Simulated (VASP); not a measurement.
# Tl4In12H4C in VASP: single point with PBE

Aim: the single point of Tl4In12H4C with PBE.

Program: VASP 6.6.1. These are calculated values, not measurements. Logs are shortened: lines on timing, memory, paths and dates and some standing lists are left out, and cuts for length are marked.

**1. The cell of the first run**

The cell holds a slab with vacuum, 21 atoms: a = 6.432 Å, b = 10.586 Å, c = 19.824 Å, α = 90.00°, β = 90.00°, γ = 90.00°.

**2. Single point, PBE**

INCAR reads:

```
  PREC = Accurate
  ENCUT = 520
  EDIFF = 1E-6
  ISMEAR = -1
  SIGMA = 0.15
  LREAL = Auto
  LASPH = True
  NELM = 60
  ALGO = Normal
  ISIF = 2
  LWAVE = False
  LCHARG = False
  GGA = PE
  NBANDS = 124
```

KPOINTS reads:

```
Automatic mesh
0
Gamma
  2 1 1
```

POSCAR reads:

```
Tl4In12H4C
1.0
    6.4321590000      0.0000000000      0.0000000000
    0.0000000000     10.5860240000      0.0000000000
    0.0000000000      0.0000000000     19.8241200000
Tl In C H
4 12 1 4
Direct
    0.0000000000      0.0000000000      0.0504436010
    0.0016013286      0.0034101566      0.2227488534
    0.5000031871      0.0000000000      0.0504436010
    0.4985417805      0.0028906037      0.2226832767
    0.2498538982      0.7459268938      0.1319604603
    0.0000000000      0.4999988664      0.0504436010
    0.2503824921      0.2547226419      0.1377715631
    0.2512064767      0.7455962692      0.3078169422
    0.0032648447      0.4918843940      0.2254122756
    0.2501648358      0.2539669285      0.3157668537
    0.7496238821      0.7449822521      0.1076869995
    0.5000031871      0.4999988664      0.0504436010
    0.7497482572      0.2549493559      0.1439912591
    0.7531530237      0.7493370504      0.2683347357
    0.4970026394      0.4930274105      0.2254021868
    0.7499192728      0.2533434649      0.3124325317
    0.7101814492      0.7481373554      0.6947496282
    0.6761804240      0.6550901453      0.6731799444
    0.8695058689      0.7754847335      0.6817906671
    0.6004204809      0.8177007723      0.6746327201
    0.6944480073      0.7436219680      0.7496726210
```

Potentials or basis: VASP PAW PBE potentials, release 64 (Tl_d, In_d, C, H).

The run is started by

```bash
> cat potpaw_PBE.64/Tl_d/POTCAR potpaw_PBE.64/In_d/POTCAR potpaw_PBE.64/C/POTCAR potpaw_PBE.64/H/POTCAR > POTCAR
> mpirun -np 1 vasp_std > vasp.out
```

OUTCAR:

```text
PREC = Accurate
   ENCUT = 520
   EDIFF = 1E-6
   ISMEAR = -1
   LREAL = Auto
   LASPH = True
   NELM = 60
   ISIF = 2
   GGA = PE

 ion  position               nearest neighbor table
   1  0.000  0.000  0.050-   3 3.22   3 3.22  11 3.34   2 3.42   5 3.53   7 3.59  13 3.65
   2  0.002  0.003  0.223-   4 3.20   4 3.24  14 3.26   1 3.42  13 3.49   7 3.53  16 3.58   8 3.59
                            10 3.60   5 3.64  11 3.91
   3  0.500  0.000  0.050-   1 3.22   1 3.22  11 3.34   4 3.41   5 3.53   7 3.58  13 3.65
   4  0.499  0.003  0.223-   2 3.20   2 3.24  14 3.27   3 3.41  13 3.49   7 3.53   8 3.58  16 3.58
                            10 3.61   5 3.63  11 3.91
   5  0.250  0.746  0.132-  11 3.25  11 3.25   6 3.46  12 3.46   8 3.49   1 3.53   3 3.53  15 3.62
                             9 3.63   4 3.63   2 3.64
   6  0.000  0.500  0.050-  12 3.22  12 3.22  11 3.26   5 3.46   9 3.47   7 3.51  13 3.57
   7  0.250  0.255  0.138-  13 3.21  13 3.22   9 3.44  15 3.45  12 3.51   6 3.51  10 3.53   2 3.53
                             4 3.53   3 3.58   1 3.59
   8  0.251  0.746  0.308-  14 3.30  14 3.32   5 3.49  15 3.51   9 3.52   4 3.58   2 3.59
   9  0.003  0.492  0.225-  15 3.18  15 3.26  14 3.28  13 3.40   7 3.44  16 3.47   6 3.47  10 3.47
                             8 3.52   5 3.63  11 3.91
  10  0.250  0.254  0.316-  16 3.22  16 3.22   9 3.47  15 3.48   7 3.53   2 3.60   4 3.61
  11  0.750  0.745  0.108-  14 3.19   5 3.25   5 3.25  12 3.25   6 3.26   3 3.34   1 3.34  15 3.90
                             4 3.91   9 3.91   2 3.91
  12  0.500  0.500  0.050-   6 3.22   6 3.22  11 3.25   5 3.46  15 3.47   7 3.51  13 3.57
  13  0.750  0.255  0.144-   7 3.21   7 3.22  16 3.34   9 3.40  15 3.41   2 3.49   4 3.49  12 3.57
                             6 3.57   3 3.65   1 3.65
  14  0.753  0.749  0.268-  11 3.19   2 3.26   4 3.27   9 3.28  15 3.29   8 3.30   8 3.32
  15  0.497  0.493  0.225-   9 3.18   9 3.26  14 3.29  13 3.41   7 3.45  12 3.47  16 3.47  10 3.48
                             8 3.51   5 3.62  11 3.90
  16  0.750  0.253  0.312-  10 3.22  10 3.22  13 3.34   9 3.47  15 3.47   2 3.58   4 3.58
  17  0.710  0.748  0.695-  21 1.09  20 1.10  19 1.10  18 1.10
  18  0.676  0.655  0.673-  17 1.10
  19  0.870  0.775  0.682-  17 1.10
  20  0.600  0.818  0.675-  17 1.10
  21  0.694  0.744  0.750-  17 1.09

  LATTYP: Found a simple orthorhombic cell.
 ALAT       =     6.4321590000
 B/A-ratio  =     1.6457963803
 C/A-ratio  =     3.0820320207

  Lattice vectors:

 A1 = (   6.4321590000,   0.0000000000,   0.0000000000)
 A2 = (   0.0000000000,  10.5860240000,   0.0000000000)
 A3 = (   0.0000000000,   0.0000000000,  19.8241200000)

Analysis of symmetry for initial positions (statically):
=====================================================================
 Subroutine PRICEL returns:
 Original cell was already a primitive cell.

 Routine SETGRP: Setting up the symmetry group for a
 simple orthorhombic supercell.

 Subroutine GETGRP returns: Found  1 space group operations
 (whereof  1 operations were pure point group operations)
 out of a pool of  8 trial point group operations.

The static configuration has the point symmetry C_1 .

Analysis of symmetry for dynamics (positions and initial velocities):
=====================================================================
 Subroutine PRICEL returns:
 Original cell was already a primitive cell.

 Routine SETGRP: Setting up the symmetry group for a
 simple orthorhombic supercell.

 Subroutine GETGRP returns: Found  1 space group operations
 (whereof  1 operations were pure point group operations)
 out of a pool of  8 trial point group operations.

The dynamic configuration has the point symmetry C_1 .

 Subroutine INISYM returns: Found  1 space group operations
 (whereof  1 operations are pure point group operations),
 and found     1 'primitive' translations

----------------------------------------------------------------------------------------

                                     Primitive cell

  volume of cell :    1349.8439

  direct lattice vectors                    reciprocal lattice vectors
     6.432159000  0.000000000  0.000000000     0.155468794  0.000000000  0.000000000
     0.000000000 10.586024000  0.000000000     0.000000000  0.094464173  0.000000000
     0.000000000  0.000000000 19.824120000     0.000000000  0.000000000  0.050443601

  length of vectors
     6.432159000 10.586024000 19.824120000     0.155468794  0.094464173  0.050443601

  position of ions in fractional coordinates (direct lattice)
     0.000000000  0.000000000  0.050443601
     0.001601329  0.003410157  0.222748853
     0.500003187  0.000000000  0.050443601
     0.498541780  0.002890604  0.222683277
     0.249853898  0.745926894  0.131960460
     0.000000000  0.499998866  0.050443601
[... 13 lines left out ...]
     0.600420481  0.817700772  0.674632720
     0.694448007  0.743621968  0.749672621

  ion indices of the primitive-cell ions
   primitive index   ion index
                 1           1
                 2           2
                 3           3
                 4           4
                 5           5
                 6           6
[... 13 lines left out ...]
                20          20
                21          21

----------------------------------------------------------------------------------------

 KPOINTS: Automatic mesh

Automatic generation of k-mesh.
 Grid dimensions read from file:
 generate k-points for:    2    1    1

 Generating k-lattice:

  Cartesian coordinates                     Fractional coordinates (reciprocal lattice)
     0.077734397  0.000000000  0.000000000     0.500000000  0.000000000  0.000000000
     0.000000000  0.094464173  0.000000000     0.000000000  1.000000000  0.000000000
     0.000000000  0.000000000  0.050443601     0.000000000  0.000000000  1.000000000

  Length of vectors
     0.077734397  0.094464173  0.050443601

  Shift w.r.t. Gamma in fractional coordinates (k-lattice)
     0.000000000  0.000000000  0.000000000

 Subroutine IBZKPT returns following result:
 ===========================================

 Found      2 irreducible k-points:

 Following reciprocal coordinates:
            Coordinates               Weight
  0.000000  0.000000  0.000000      1.000000
  0.500000  0.000000  0.000000      1.000000
   k-points           NKPTS =      2   k-points in BZ     NKDIM =      2   number of bands    NBANDS=    124
   number of dos      NEDOS =    301   number of ions     NIONS =     21
   total plane-waves  NPLWV = 576000
   dimension x,y,z NGX =    48 NGY =   80 NGZ =  150
   dimension x,y,z NGXF=    96 NGYF=  160 NGZF=  300
   ions per type =               4  12   1   4
   NGX,Y,Z   is equivalent  to a cutoff of  12.41, 12.56, 12.58 a.u.
   NGXF,Y,Z  is equivalent  to a cutoff of  24.81, 25.13, 25.16 a.u.
 SYSTEM =  unknown system
   PREC   = accura    normal or accurate (medium, high low for compatibility)
   ISTART =      0    job   : 0-new  1-cont  2-samecut
   ICHARG =      2    charge: 1-file 2-atom 10-const
   ISPIN  =      1    spin polarized calculation?
   LNONCOLLINEAR =      F non collinear calculations
   LSORBIT =      F    spin-orbit coupling
   LASPH  =      T    aspherical Exc in radial PAW
   ENCUT  =  520.0 eV  38.22 Ry    6.18 a.u.  11.96 19.68 36.86*2*pi/ulx,y,z
   NELM   =     60;   NELMIN=  2; NELMDL= -5     # of ELM steps
   EDIFF  = 0.1E-05   stopping-criterion for ELM
   LREAL  =      T    real-space projection
   EDIFFG = 0.1E-04   stopping-criterion for IOM
   NSW    =      0    number of steps for IOM
   IBRION =     -1    ionic relax: 0-MD 1-quasi-New 2-CG
   NFREE  =      0    steps in history (QN), initial steepest desc. (CG)
   ISIF   =      2    stress and relaxation
   ISYM   =      2    0-nonsym 1-usesym 2-fastsym
   POTIM  = 0.5000    time-step for ionic-motion
   TEBEG  =    0.0;   TEEND  =   0.0 temperature during run
   PSTRESS=    0.0 pullay stress
   NELECT =     216.0000    total number of electrons
   NUPDOWN=      -1.0000    fix difference up-down
   EMIN   =  10.00;   EMAX   =-10.00  energy-range for DOS
   EFERMI =   0.00;   METHOD = LEGACY
   ISMEAR =    -1;   SIGMA  =   0.15  broadening in eV -4-tet -1-fermi 0-gaus
   EFERMI_NEDOS =   21; number of points for ismear=-14 and -15
   IALGO  =     38    algorithm
   IMIX   =      4    mixing-type and parameters
     AMIX     =   0.40;   BMIX     =  1.00
     AMIX_MAG =   1.60;   BMIX_MAG =  1.00
  volume/ion in A,a.u.               =      64.28       433.77
  Fermi-wavevector in a.u.,A,eV,Ry     =   0.888788  1.679566 10.747844  0.789944
  Thomas-Fermi vector in A             =   2.010264
   LORBIT       =      0    0 simple, 1 ext, 2 COOP (PROOUT), +10 PAW based schemes
   GGA     = PE    functional components
   LHFCALC =     F    Hartree Fock is set to
   AEXX    =    0.0000 exact exchange contribution
   IVDW    =     0    specifies the selected vdW correction
   LEPSILON=     F    determine dielectric tensor
   LRPA    =     F    only Hartree local field effects (RPA)
 non-spin polarized calculation
  energy-cutoff  :      520.00
  volume of cell :     1349.84
 maximum number of plane-waves:     36328
 NGX is ok and might be reduce to    48
   NGX = 23   NGY = 39   NGZ = 73

 number of electron     216.0000030 magnetization

 Free energy of the ion-electron system (eV)
  ---------------------------------------------------
  ext. energy  EPLUGINS =         0.00000000
  ---------------------------------------------------
  free energy    TOTEN  =       -61.61155223 eV

  energy without entropy =      -61.06524236  energy(sigma->0) =      -61.33839730

 E-fermi :  -0.1502     XC(G=0):  -4.5943

 val. band max:       -0.2161726239   @ k =   0.0000   0.0000   0.0000
 cond. band min:      -0.1127908859   @ k =   0.0000   0.0000   0.0000
 fundamental gap:      0.1033817380
 Fermi energy:        -0.1502478147

 k-point     1 :       0.0000    0.0000    0.0000
  band No.  band energies     occupation
      1     -14.9816      2.00000
      2     -14.9108      2.00000
      3     -14.8634      2.00000
      4     -14.8546      2.00000
      5     -14.8464      2.00000
      6     -14.8332      2.00000
[... 112 lines left out ...]
    119       1.9863      0.00000
    120       2.1556      0.00000

 k-point     2 :       0.5000    0.0000    0.0000
  band No.  band energies     occupation
      1     -14.8318      2.00000
      2     -14.8108      2.00000
      3     -14.8064      2.00000
      4     -14.8018      2.00000
      5     -14.8000      2.00000
      6     -14.7887      2.00000
[... 112 lines left out ...]
    119       2.1326      0.00000
    120       2.2654      0.00000
 [bands above 120 left out]

------------------------ aborting loop because EDIFF is reached ----------------------------------------

  FORCE on cell =-STRESS in cart. coord.  units (eV):
  Direction    XX          YY          ZZ          XY          YZ          ZX
  --------------------------------------------------------------------------------------
  -------------------------------------------------------------------------------------
  Total      -13.0742324     -4.6994728     -0.3740233      0.0136586      0.0055370      0.0332476
  in kB      -15.5182670     -5.5779698     -0.4439414      0.0162119      0.0065720      0.0394628
  external PRESSURE =      -7.1800594 kB  Pullay stress =       0.0000000 kB

 VOLUME and BASIS-vectors are now :
 -----------------------------------------------------------------------------
  energy-cutoff  :      520.00
  volume of cell :     1349.84
      direct lattice vectors                 reciprocal lattice vectors
     6.432159000  0.000000000  0.000000000     0.155468794  0.000000000  0.000000000
     0.000000000 10.586024000  0.000000000     0.000000000  0.094464173  0.000000000
     0.000000000  0.000000000 19.824120000     0.000000000  0.000000000  0.050443601

 POSITION                                       TOTAL-FORCE (eV/Angst)
 -----------------------------------------------------------------------------------
      0.00000      0.00000      1.00000         0.031999      0.007184     -0.197997
      0.01030      0.03610      4.41580         0.014152      0.045989     -0.038835
      3.21610      0.00000      1.00000        -0.034996      0.009671     -0.201493
      3.20670      0.03060      4.41450        -0.010661      0.032736     -0.037751
      1.60710      7.89640      2.61600        -0.001226     -0.140683      0.152447
      0.00000      5.29300      1.00000         0.049459     -0.023400      0.049272
[... 13 lines left out ...]
      3.86200      8.65620     13.37400         0.006650      0.018173     -0.018307
      4.46680      7.87200     14.86160        -0.006311     -0.001312      0.052915
 -----------------------------------------------------------------------------------
    total drift:                                0.017018      0.009696     -0.018413

  FREE ENERGIE OF THE ION-ELECTRON SYSTEM (eV)
  ---------------------------------------------------
  free  energy   TOTEN  =       -61.6115522303 eV

  energy  without entropy=      -61.0652423604  energy(sigma->0) =      -61.33839730
```

Wall time 14 min (1 thread of Intel Xeon Platinum 8259CL at 2.50GHz (Skylake/Cascade Lake), shared host); peak memory 1.2 GiB.

Results:

* Free energy: -61.6116 eV
* Largest force: 0.384 eV/Å
* Band gap on the k mesh: zero (bands 108 and 109 overlap by 0.79 eV)

Forces in eV/Å, atoms in the order of the input:
```
Tl   0.032  0.007 -0.198
Tl   0.014  0.046 -0.039
Tl  -0.035  0.010 -0.201
Tl  -0.011  0.033 -0.038
In  -0.001 -0.141  0.152
In   0.049 -0.023  0.049
In  -0.016  0.096  0.131
In   0.020 -0.112 -0.200
In  -0.033  0.116 -0.090
In  -0.002  0.051 -0.086
In  -0.013 -0.103  0.143
In  -0.052 -0.027  0.047
In   0.008  0.102  0.073
In  -0.004 -0.223  0.313
In   0.047  0.118 -0.095
In   0.002  0.059  0.029
C   -0.005 -0.045  0.001
H   -0.002 -0.001 -0.008
H    0.002  0.020 -0.018
H    0.007  0.018 -0.018
H   -0.006 -0.001  0.053
```

Caveat: the k points lie up to 0.59 Å⁻¹ apart, too coarse for converged energies and pressures of a metal; there is no dipole correction, which matters where the two faces differ; spin-orbit coupling is left out, which moves the levels of the heavy elements.

The gap in the log of VASP goes by the Fermi energy; the results here count the filled bands.